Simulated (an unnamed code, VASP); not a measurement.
# Cross-check of ZrSe2 between VASP and the unnamed code

Aim: how closely do two programs agree when they are given the same cell, functional and k mesh?

Method: plane waves, with VASP 6.6.1 beside it; band structure at HSE06 and band structure at HSE03, in the unnamed code.

## 1. The structure

The structure is trigonal, space group P-3m1 (No. 164). The conventional cell has a = 3.811 Å, b = 3.811 Å, c = 6.400 Å, α = 90.00°, β = 90.00°, γ = 120.00°. Nearest to Zr lie 6 Se at 2.70 Å. Nearest to Se lie 3 Zr at 2.70 Å. Farther neighbours and most contacts between anions are not listed.

Structure file:

```xyz
3
Lattice="3.8112 0.0000 0.0000 -1.9056 3.3006 0.0000 0.0000 0.0000 6.3999" Properties=species:S:1:pos:R:3 pbc="T T T"
Zr    0.0000    0.0000    0.0000
Se    1.9056    1.1002    4.8376
Se    0.0000    2.2004    1.5623
```

## 2. VASP: band structure, HSE06

Levels along a path test the potential and the projectors away from the mesh points.

Lines of VASP's logs that name or quote its potential files are left out.

The run reads the wave functions of an earlier VASP run, which isn't shown here.

Input file INCAR:

```
SYSTEM = ZrSe2
PREC = Accurate
ENCUT = 400
EDIFF = 1E-06
NELM = 100
ISMEAR = 0
SIGMA = 0.02
LREAL = .FALSE.
ALGO = Normal
LHFCALC = .TRUE.
AEXX = 0.25
GGA = PE
HFSCREEN = 0.2
LASPH = .TRUE.
NBANDS = 18
PRECFOCK = Fast
LORBIT = 11
LWAVE = .FALSE.
LCHARG = .FALSE.
KPAR = 4
```

Input file POSCAR:

```
ZrSe2
1.0
    3.8111525102      0.0000000000      0.0000000000
   -1.9055762551      3.3005548915      0.0000000000
    0.0000000000      0.0000000000      6.3999068900
Zr Se
1 2
Direct
    0.0000000000      0.0000000000      0.0000000000
    0.6666666700      0.3333333300      0.7558824100
    0.3333333300      0.6666666700      0.2441175900
```

Input file KPOINTS:

```
Automatic mesh
0
Gamma
4 4 2
0 0 0
```

Input file KPOINTS_OPT:

```
Line mode
6
Line-mode
Reciprocal
  0.00000000   0.00000000   0.00000000 GAMMA
  0.50000000   0.00000000   0.00000000 M

  0.50000000   0.00000000   0.00000000 M
  0.33333333   0.33333333   0.00000000 K

  0.33333333   0.33333333   0.00000000 K
  0.00000000   0.00000000   0.00000000 GAMMA

  0.00000000   0.00000000   0.00000000 GAMMA
  0.00000000   0.00000000   0.50000000 A

  0.00000000   0.00000000   0.50000000 A
  0.50000000   0.00000000   0.50000000 L

  0.50000000   0.00000000   0.50000000 L
  0.33333333   0.33333333   0.50000000 H

  0.33333333   0.33333333   0.50000000 H
  0.00000000   0.00000000   0.50000000 A

  0.50000000   0.00000000   0.50000000 L
  0.50000000   0.00000000   0.00000000 M

  0.33333333   0.33333333   0.00000000 K
  0.33333333   0.33333333   0.50000000 H
```

PAW data sets: Zr_sv and Se (PBE family, release 64).

Started as:

```sh
$ mpirun -np 4 vasp_std
```

Numbers of over 12 decimals in the logs are rounded to 6 here.

Output:

```text
[banner, memory and clock lines left out]
running    4 mpi-ranks, on    1 nodes
 distrk:  each k-point on    1 cores,    4 groups
 distr:  one band on    1 cores,    1 groups

 POSCAR found type information on POSCAR ZrSe
 POSCAR found :  2 types and       3 ions
 LDA part: xc-table for (Slater+PW92), standard interpolation
 found WAVECAR, reading the header
 POSCAR, INCAR and KPOINTS ok, starting setup
 FFT: planning ... GRIDC
 FFT: planning ... GRID_SOFT
 FFT: planning ... GRID
 reading WAVECAR
 the WAVECAR file was read successfully
 initial charge from wavefunction
 entering main loop
       N       E                     dE             d eps       ncg     rms          rms(c)
DAV:   1    -0.233805765667E+02   -0.23381E+02   -0.11552E+00   304   0.619E+00    0.293E+00
DAV:   2    -0.233420082230E+02    0.38568E-01   -0.93000E-02   306   0.230E+00    0.179E+00
DAV:   3    -0.233419295022E+02    0.78721E-04   -0.38824E-02   324   0.107E+00    0.109E+00
DAV:   4    -0.233418070131E+02    0.12249E-03   -0.29937E-03   386   0.356E-01    0.604E-01
DAV:   5    -0.233412881736E+02    0.51884E-03   -0.17292E-03   310   0.219E-01    0.306E-01
DAV:   6    -0.233413086926E+02   -0.20519E-04   -0.33365E-04   326   0.929E-02    0.154E-01
DAV:   7    -0.233412807149E+02    0.27978E-04   -0.36877E-05   322   0.396E-02    0.868E-02
DAV:   8    -0.233412781553E+02    0.25597E-05   -0.14737E-05   350   0.231E-02    0.465E-02
DAV:   9    -0.233412779182E+02    0.23712E-06   -0.19006E-06   256   0.111E-02
   1 F= -.23341278E+02 E0= -.23341278E+02  d E =-.346302E-35
 Start KPOINTS_OPT (optional k-point list driver)
k-point batch [1-8\54]
       N       E                     dE             ncg
DAV:   1    -0.784967643850E+03   -0.42742E+04      288
DAV:   2    -0.217090502285E+04   -0.13859E+04      362
DAV:   3    -0.229791592322E+04   -0.12701E+03      492
DAV:   4    -0.230223905076E+04   -0.43231E+01      382
DAV:   5    -0.230237083309E+04   -0.13178E+00      448
DAV:   6    -0.230237519747E+04   -0.43644E-02      448
DAV:   7    -0.230237529752E+04   -0.10006E-03      450
DAV:   8    -0.230237530007E+04   -0.25491E-05      306
DAV:   9    -0.230237530015E+04   -0.79016E-07      324
[...]
k-point batch [49-54\54]
       N       E                     dE             ncg
DAV:   1     0.697648423720E+03   -0.53159E+04      224
DAV:   2    -0.287706930075E+03   -0.98536E+03      252
DAV:   3    -0.360271658354E+03   -0.72565E+02      346
DAV:   4    -0.362726237845E+03   -0.24546E+01      288
DAV:   5    -0.362799217781E+03   -0.72980E-01      304
DAV:   6    -0.362801756098E+03   -0.25383E-02      328
DAV:   7    -0.362801803164E+03   -0.47066E-04      312
DAV:   8    -0.362801803964E+03   -0.79958E-06      240
```

From OUTCAR (step 2):

```text
ion  position               nearest neighbor table
   1  0.000  0.000  0.000-   2 2.70   3 2.70   3 2.70   2 2.70   2 2.70   3 2.70
   2  0.667  0.333  0.756-   1 2.70   1 2.70   1 2.70
   3  0.333  0.667  0.244-   1 2.70   1 2.70   1 2.70

  LATTYP: Found a hexagonal cell.
 ALAT       =     3.8111525102
 C/A-ratio  =     1.6792576190

 Subroutine GETGRP returns: Found 12 space group operations
 (whereof 12 operations were pure point group operations)

The static configuration has the point symmetry D_3d.

 Found      8 irreducible k-points:

   k-points           NKPTS =      8   k-points in BZ     NKDIM =     32   number of bands    NBANDS=     18

   dimension x,y,z NGX =    28 NGY =   28 NGZ =   42
   dimension x,y,z NGXF=    56 NGYF=   56 NGZF=   84

   ENCUT  =  400.0 eV  29.40 Ry    5.42 a.u.   6.22  6.22 10.44*2*pi/ulx,y,z

   NELECT =      24.0000    total number of electrons

 k-points in reciprocal lattice and weights: Automatic mesh
   0.00000000  0.00000000  0.00000000       0.031
   0.25000000 -0.00000000  0.00000000       0.188
   0.50000000 -0.00000000  0.00000000       0.094
   0.25000000  0.25000000  0.00000000       0.188
   0.00000000  0.00000000  0.50000000       0.031
   0.25000000 -0.00000000  0.50000000       0.188
   0.50000000 -0.00000000  0.50000000       0.094
   0.25000000  0.25000000  0.50000000       0.188

  exchange ACFDT corr.  =         0.00000000  see jH, gK, PRB 81, 115126

 average (electrostatic) potential at core
       1 -76.1603       2 -49.9434       3 -49.9434

 E-fermi :   3.4926

 k-point     1 :       0.0000    0.0000    0.0000
  band No.  band energies     occupation
    ...
      8       0.4195      2.00000
      9       0.4195      2.00000
     10       3.2125      2.00000
     11       3.3201      2.00000
     12       3.3201      2.00000
     13       5.2128      0.00000
     14       5.2128      0.00000
     15       5.7909      0.00000
     16       8.5648      0.00000
     17       8.5648      0.00000
    ...

 k-point     2 :       0.2500   -0.0000    0.0000
  band No.  band energies     occupation
    ...
      8      -0.1533      2.00000
      9       0.4775      2.00000
     10       0.6432      2.00000
     11       2.2347      2.00000
     12       2.7122      2.00000
     13       4.9869      0.00000
     14       6.3688      0.00000
     15       6.5687      0.00000
     16       8.3254      0.00000
     17       8.6283      0.00000
    ...

 k-point     3 :       0.5000   -0.0000    0.0000
  band No.  band energies     occupation
    ...
      8       0.0534      2.00000
      9       0.5437      2.00000
     10       0.6184      2.00000
     11       1.1775      2.00000
     12       1.9330      2.00000
     13       4.6340      0.00000
     14       6.8301      0.00000
     15       7.2002      0.00000
     16       9.1202      0.00000
     17       9.2557      0.00000
    ...

  energy-cutoff  :      400.00
  volume of cell :       80.50
      direct lattice vectors                 reciprocal lattice vectors
     3.811152510  0.000000000  0.000000000     0.262387820  0.151489679  0.000000000
    -1.905576255  3.300554892  0.000000000     0.000000000  0.302979357  0.000000000
     0.000000000  0.000000000  6.399906890     0.000000000  0.000000000  0.156252273

 POSITION                                       TOTAL-FORCE (eV/Angst)
 -----------------------------------------------------------------------------------
      0.00000      0.00000      0.00000         0.000000      0.000000      0.000000
      1.90558      1.10018      4.83758        -0.000000      0.000000      0.161612
     -0.00000      2.20037      1.56233        -0.000000      0.000000     -0.161612
 -----------------------------------------------------------------------------------
    total drift:                               -0.000000      0.000000      0.000000

  FREE ENERGIE OF THE ION-ELECTRON SYSTEM (eV)
  ---------------------------------------------------
  free  energy   TOTEN  =       -23.3412779182 eV

  energy  without entropy=      -23.3412779182  energy(sigma->0) =      -23.34127792

 total charge
# of ion       s       p       d       tot
------------------------------------------
    1        2.165   6.018   1.325   9.508
    2        1.471   2.464   0.026   3.961
    3        1.471   2.464   0.026   3.961
--------------------------------------------------
tot          5.107  10.946   1.378  17.430

[... 3 further parts left out ...]
```

(Continued in part 2 of 3.)

[Lines on the potential files, build, host, timing and source positions are cut from VASP's logs without a mark.]

[Logs are printed without paths, hosts, clocks, repeated set-up lines and the standing remarks that a program may print on its own settings, such as how far it seeks lower states.]

[Hosts, paths, dates, database ids (printed as entryN), source tags and the programs' standing remarks are cut or masked in the printed files.]
